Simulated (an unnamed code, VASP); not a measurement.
# MnSe in two plane-wave programs

One calculation is typed for both programs; each brings its own data sets and cutoff. How far apart do they land? The cell comes out of the VASP series on this material, whose earlier steps may have relaxed, scaled or displaced it; both programs get it as it stands.

Calculated with the unnamed code; plane waves, with VASP 6.6.1 beside it; band structure at r2SCAN and single point at r2SCAN.

## 1. The structure

It takes space group Fm-3m (No. 225, cubic). Conventional cell: a = 5.411 Å, b = 5.411 Å, c = 5.411 Å, α = 90.00°, β = 90.00°, γ = 90.00°. Nearest to Mn lie 6 Se at 2.71 Å. Nearest to Se lie 6 Mn at 2.71 Å. Farther neighbours and most contacts between anions are not listed. That group holds within 0.01 Å; judged at 0.001 Å it is R-3m (No. 166).

As a file:

```
Mn Se
1.0
     0.00000    2.70604    2.70604
     2.70604    0.00000    2.70604
     5.40942    5.40942    0.00267
Mn Se
2 2
Direct
  0.00000 0.00000 0.00000
  0.00000 0.00000 0.50000
  0.50000 0.50000 0.25000
  0.50000 0.50000 0.75000
```

## 2. VASP: band structure, r2SCAN

Levels along a path test the potential and the projectors away from the mesh points.

Lines of VASP's logs that name or quote its potential files are left out.

The input, INCAR:

```
SYSTEM = MnSe
PREC = Accurate
ENCUT = 400
EDIFF = 1E-06
NELM = 100
ISMEAR = 0
SIGMA = 0.05
LREAL = .FALSE.
ALGO = Normal
METAGGA = R2SCAN
LASPH = .TRUE.
NBANDS = 35
ISPIN = 2
MAGMOM = 4.355 -4.355 0 0
LMAXMIX = 4
LORBIT = 11
LWAVE = .FALSE.
LCHARG = .FALSE.
KPAR = 4
```

The input, POSCAR:

```
MnSe
1.0
    0.0000000000      2.7060442663      2.7060442663
    2.7060442663      0.0000000000      2.7060442663
    5.4094215321      5.4094215321      0.0026670005
Mn Se
2 2
Direct
    0.0000000000      0.0000000000      0.0000000000
    0.0000000000      0.0000000000      0.5000000000
    0.5000000000      0.5000000000      0.2500000000
    0.5000000000      0.5000000000      0.7500000000
```

The input, KPOINTS:

```
Automatic mesh
0
Gamma
7 7 7
0 0 0
```

The input, KPOINTS_OPT:

```
Line mode
16
Line-mode
Reciprocal
  0.00000000   0.00000000   0.00000000 GAMMA
  0.00000000   0.50000000   0.50000000 L

  0.00000000   0.50000000   0.50000000 L
 -0.37506167   0.31246917   0.12493833 B1

 -0.31246917   0.31246917   0.50000000 B
  0.00000000   0.00000000   0.50000000 Z

  0.00000000   0.00000000   0.50000000 Z
  0.00000000   0.00000000   0.00000000 GAMMA

  0.00000000   0.00000000   0.00000000 GAMMA
 -0.34376542   0.34376542   0.00000000 X

 -0.34376542   0.31246917   0.31246917 Q
 -0.50000000   0.00000000   0.00000000 F

 -0.50000000   0.00000000   0.00000000 F
 -0.46870375   0.00000000   0.18753083 P1

 -0.46870375   0.00000000   0.18753083 P1
  0.00000000   0.00000000   0.50000000 Z

  0.00000000   0.50000000   0.50000000 L
  0.00000000   0.46870375   0.81246917 P
```

The projector-augmented-wave data sets are Mn_pv and Se (PBE family, release 64).

Run with:

```console
$ mpirun -np 4 vasp_std
```

Numbers of over 12 decimals in the logs are rounded to 6 here.

What it wrote:

```text
[banner, memory and clock lines left out]
running    4 mpi-ranks, on    1 nodes
 distrk:  each k-point on    1 cores,    4 groups
 distr:  one band on    1 cores,    1 groups

 POSCAR found type information on POSCAR MnSe
 POSCAR found :  2 types and       4 ions
|                                                                             |
|               ----> ADVICE to this user running VASP <----                  |
|                                                                             |
|     You enforced a specific xc type in the INCAR file but a different       |
|     [... a line on the potential file left out ...]
|     I HOPE YOU KNOW WHAT YOU ARE DOING!                                     |
|                                                                             |

 LDA part: xc-table for (None), standard interpolation
 POSCAR, INCAR and KPOINTS ok, starting setup
 FFT: planning ... GRIDC
 FFT: planning ... GRID_SOFT
 FFT: planning ... GRID
 WAVECAR not read
 entering main loop
       N       E                     dE             d eps       ncg     rms          rms(c)
DAV:   1     0.300014388692E+03    0.30001E+03   -0.17984E+04  6656   0.970E+02
DAV:   2    -0.464762735974E+02   -0.34649E+03   -0.32754E+03  6389   0.308E+02
DAV:   3    -0.693672006577E+02   -0.22891E+02   -0.22510E+02  7402   0.894E+01
DAV:   4    -0.697358145874E+02   -0.36861E+00   -0.36795E+00  6784   0.113E+01
DAV:   5    -0.697408049574E+02   -0.49904E-02   -0.49901E-02  7080   0.141E+00    0.130E+01
DAV:   6    -0.616288126357E+02    0.81120E+01   -0.14285E+01  6533   0.380E+01    0.164E+01
DAV:   7    -0.619174444981E+02   -0.28863E+00   -0.15156E+00  6531   0.859E+00    0.925E+00
DAV:   8    -0.618834307895E+02    0.34014E-01   -0.19553E-01  6965   0.458E+00    0.541E+00
DAV:   9    -0.618877476981E+02   -0.43169E-02   -0.11406E-01  6941   0.265E+00    0.734E-01
DAV:  10    -0.618879624148E+02   -0.21472E-03   -0.19764E-02  6934   0.124E+00    0.228E-01
DAV:  11    -0.618883503283E+02   -0.38791E-03   -0.12410E-03  6776   0.230E-01    0.114E-01
DAV:  12    -0.618888874629E+02   -0.53713E-03   -0.28407E-04  6587   0.117E-01    0.498E-02
DAV:  13    -0.618888584838E+02    0.28979E-04   -0.58024E-05  6880   0.406E-02    0.336E-02
DAV:  14    -0.618889066794E+02   -0.48196E-04   -0.56077E-06  6568   0.188E-02    0.206E-02
DAV:  15    -0.618889230777E+02   -0.16398E-04   -0.55298E-06  6750   0.152E-02    0.607E-03
DAV:  16    -0.618889076537E+02    0.15424E-04   -0.56478E-07  4310   0.522E-03    0.149E-03
DAV:  17    -0.618889080963E+02   -0.44256E-06   -0.47956E-08  3410   0.145E-03
   1 F= -.61888908E+02 E0= -.61888908E+02  d E =-.614082E-33  mag=     0.0000
 Start KPOINTS_OPT (optional k-point list driver)
k-point batch [1-44\144]
       N       E                     dE             ncg
DAV:   1    -0.685291567128E+04   -0.44545E+05     6704
DAV:   2    -0.219578405538E+05   -0.15105E+05     6503
DAV:   3    -0.229196243462E+05   -0.96178E+03     7323
DAV:   4    -0.229345520429E+05   -0.14928E+02     6736
DAV:   5    -0.229347947389E+05   -0.24270E+00     7191
DAV:   6    -0.229348035401E+05   -0.88011E-02     7434
DAV:   7    -0.229348039221E+05   -0.38208E-03     7446
DAV:   8    -0.229348039364E+05   -0.14253E-04     5188
DAV:   9    -0.229348039370E+05   -0.62697E-06     3974
[...]
k-point batch [133-144\144]
       N       E                     dE             ncg
DAV:   1     0.259143724449E+05   -0.14892E+05     1856
DAV:   2     0.218089676193E+05   -0.41054E+04     1785
DAV:   3     0.215525030086E+05   -0.25646E+03     2026
DAV:   4     0.215486476632E+05   -0.38553E+01     1896
DAV:   5     0.215485837485E+05   -0.63915E-01     2007
DAV:   6     0.215485815276E+05   -0.22209E-02     2074
DAV:   7     0.215485814355E+05   -0.92073E-04     2039
DAV:   8     0.215485814315E+05   -0.39775E-05     1525
DAV:   9     0.215485814314E+05   -0.17515E-06     1113
```

OUTCAR, selected parts (step 2):

```text
ion  position               nearest neighbor table
   1  0.000  0.000  0.000-   4 2.71   3 2.71   4 2.71   3 2.71   4 2.71   3 2.71
   2  0.000  0.000  0.500-   3 2.71   3 2.71   4 2.71   3 2.71   4 2.71   4 2.71
   3  0.500  0.500  0.250-   1 2.71   1 2.71   2 2.71   1 2.71   2 2.71   2 2.71
   4  0.500  0.500  0.750-   2 2.71   1 2.71   2 2.71   1 2.71   2 2.71   1 2.71

  LATTYP: Found a trigonal (rhomboedric) cell.
 ALAT       =     6.6240726592
 COS(alpha) =     0.8331141104

 Subroutine GETGRP returns: Found 12 space group operations
 (whereof 12 operations were pure point group operations)

The static configuration has the point symmetry D_3d.

 Found     44 irreducible k-points:

   k-points           NKPTS =     44   k-points in BZ     NKDIM =     44   number of bands    NBANDS=     35

   dimension x,y,z NGX =    28 NGY =   28 NGZ =   50
   dimension x,y,z NGXF=    56 NGYF=   56 NGZF=  100

   ENCUT  =  400.0 eV  29.40 Ry    5.42 a.u.   6.24  6.24 12.48*2*pi/ulx,y,z

   NELECT =      38.0000    total number of electrons

 k-points in reciprocal lattice and weights: Automatic mesh
   0.00000000  0.00000000  0.00000000       0.003
   0.14285714  0.00000000  0.00000000       0.017
   0.28571429  0.00000000  0.00000000       0.017
   0.42857143  0.00000000 -0.00000000       0.017
   0.14285714  0.14285714  0.00000000       0.017
   0.28571429  0.14285714 -0.00000000       0.035
   0.42857143  0.14285714  0.00000000       0.035
  -0.42857143  0.14285714  0.00000000       0.035
  -0.28571429  0.14285714  0.00000000       0.035
[...]
0.00000000  0.00000000  0.42857143       0.006
   0.42857143  0.00000000  0.42857143       0.017

 average (electrostatic) potential at core
       1 -74.7545       2 -74.7545       3 -56.9742       4 -56.9742

 E-fermi :   5.5990

 spin component 1
 k-point     1 :       0.0000    0.0000    0.0000
  band No.  band energies     occupation
    ...
     15       4.0705      1.00000
     16       4.0705      1.00000
     17       4.2711      1.00000
     18       4.2711      1.00000
     19       4.2842      1.00000
     20       7.3088      0.00000
     21       7.3095      0.00000
     22       7.3656      0.00000
     23       8.0759      0.00000
     24       8.6080      0.00000
    ...

 k-point     2 :       0.1429    0.0000    0.0000
  band No.  band energies     occupation
    ...
     15       2.9688      1.00000
     16       3.2735      1.00000
     17       3.4848      1.00000
     18       4.6924      1.00000
     19       4.7236      1.00000
     20       7.2037      0.00000
     21       7.4373      0.00000
     22       7.5200      0.00000
     23       8.1059      0.00000
     24       8.1124      0.00000
    ...

 k-point     3 :       0.2857    0.0000    0.0000
  band No.  band energies     occupation
    ...
     15       2.1856      1.00000
     16       2.5497      1.00000
     17       2.9936      1.00000
     18       4.6094      1.00000
     19       4.7194      1.00000
     20       6.9693      0.00000
     21       7.6043      0.00000
     22       7.7089      0.00000
     23       8.1788      0.00000
     24       8.2322      0.00000
    ...

 k-point     4 :       0.4286    0.0000   -0.0000
  band No.  band energies     occupation
    ...
     15       2.3433      1.00000
     16       2.4354      1.00000
     17       2.6121      1.00000
     18       4.2928      1.00000
     19       4.5856      1.00000
     20       6.7742      0.00000
     21       7.3038      0.00000
     22       7.8567      0.00000
     23       7.9256      0.00000
     24       8.6984      0.00000
    ...

 k-point     5 :       0.1429    0.1429    0.0000
  band No.  band energies     occupation
    ...
     15       2.6132      1.00000
     16       3.8862      1.00000
     17       3.9127      1.00000
     18       4.1146      1.00000
     19       4.1858      1.00000
     20       7.2290      0.00000
     21       7.3164      0.00000
     22       7.5233      0.00000
     23       7.8544      0.00000
     24       8.5356      0.00000
    ...

 k-point     6 :       0.2857    0.1429   -0.0000
  band No.  band energies     occupation
    ...
     15       2.4285      1.00000
     16       2.8367      1.00000
     17       3.2680      1.00000
     18       4.1322      1.00000
     19       4.3940      1.00000
     20       7.1933      0.00000
     21       7.3954      0.00000
     22       7.7237      0.00000
     23       7.9174      0.00000
     24       8.1747      0.00000
    ...

  Total       -0.0085197     -0.0085197     -0.0085197     -0.0272558      0.0272558      0.0272558
  in kB       -0.1723413     -0.1723413     -0.1723413     -0.5513489      0.5513489      0.5513489
  external PRESSURE =      -0.1723413 kB  Pullay stress =       0.0000000 kB

  energy-cutoff  :      400.00
  volume of cell :       79.20
      direct lattice vectors                 reciprocal lattice vectors
     0.000000000  2.706044266  2.706044266    -0.184817112  0.184725992  0.184817112
     2.706044266  0.000000000  2.706044266     0.184725992 -0.184817112  0.184817112
     5.409421532  5.409421532  0.002667000     0.092454116  0.092454116 -0.092454116

 POSITION                                       TOTAL-FORCE (eV/Angst)
 -----------------------------------------------------------------------------------
      0.00000      0.00000      0.00000         0.000000      0.000000      0.000000
      2.70471      2.70471      0.00133        -0.000000     -0.000000     -0.000000
      2.70538      2.70538      2.70671        -0.000000     -0.000000     -0.000000
      5.41009      5.41009      2.70804         0.000000     -0.000000     -0.000000
 -----------------------------------------------------------------------------------
    total drift:                                0.000000      0.000000      0.000000

  FREE ENERGIE OF THE ION-ELECTRON SYSTEM (eV)
  ---------------------------------------------------
  free  energy   TOTEN  =       -61.8889080963 eV

  energy  without entropy=      -61.8889080963  energy(sigma->0) =      -61.88890810

 total charge
# of ion       s       p       d       tot
------------------------------------------
    1        0.220   6.151   4.929  11.300
    2        0.220   6.151   4.929  11.300
    3        1.437   2.505   0.029   3.971
    4        1.437   2.505   0.029   3.971
--------------------------------------------------
tot          3.313  17.313   9.917  30.543

 magnetization (x)
# of ion       s       p       d       tot
------------------------------------------
    1        0.021   0.015   4.319   4.355
    2       -0.021  -0.015  -4.319  -4.355
    3        0.000   0.000   0.000   0.000
    4        0.000   0.000   0.000   0.000
--------------------------------------------------
tot          0.000   0.000   0.000   0.000

[... 1 further part left out ...]
```

The magnetic state follows from one typed start and may not be the lowest. Within 0.02 Å the cell has space group Fm-3m; at a tight tolerance the distortion that goes with the magnetic order makes it R-3m. Spin-orbit coupling is off here; it would split degenerate levels. The PAW data sets were made with PBE, which is usual practice but a small mismatch for other functionals.

(Continued in part 2 of 3.)

[Lines on the potential files, build, host, timing and source positions are cut from VASP's logs without a mark.]

[Logs are printed without paths, hosts, clocks, repeated set-up lines and the standing remarks that a program may print on its own settings, such as how far it seeks lower states.]

[Hosts, paths, dates, database ids (printed as entryN), source tags and the programs' standing remarks are cut or masked in the printed files.]
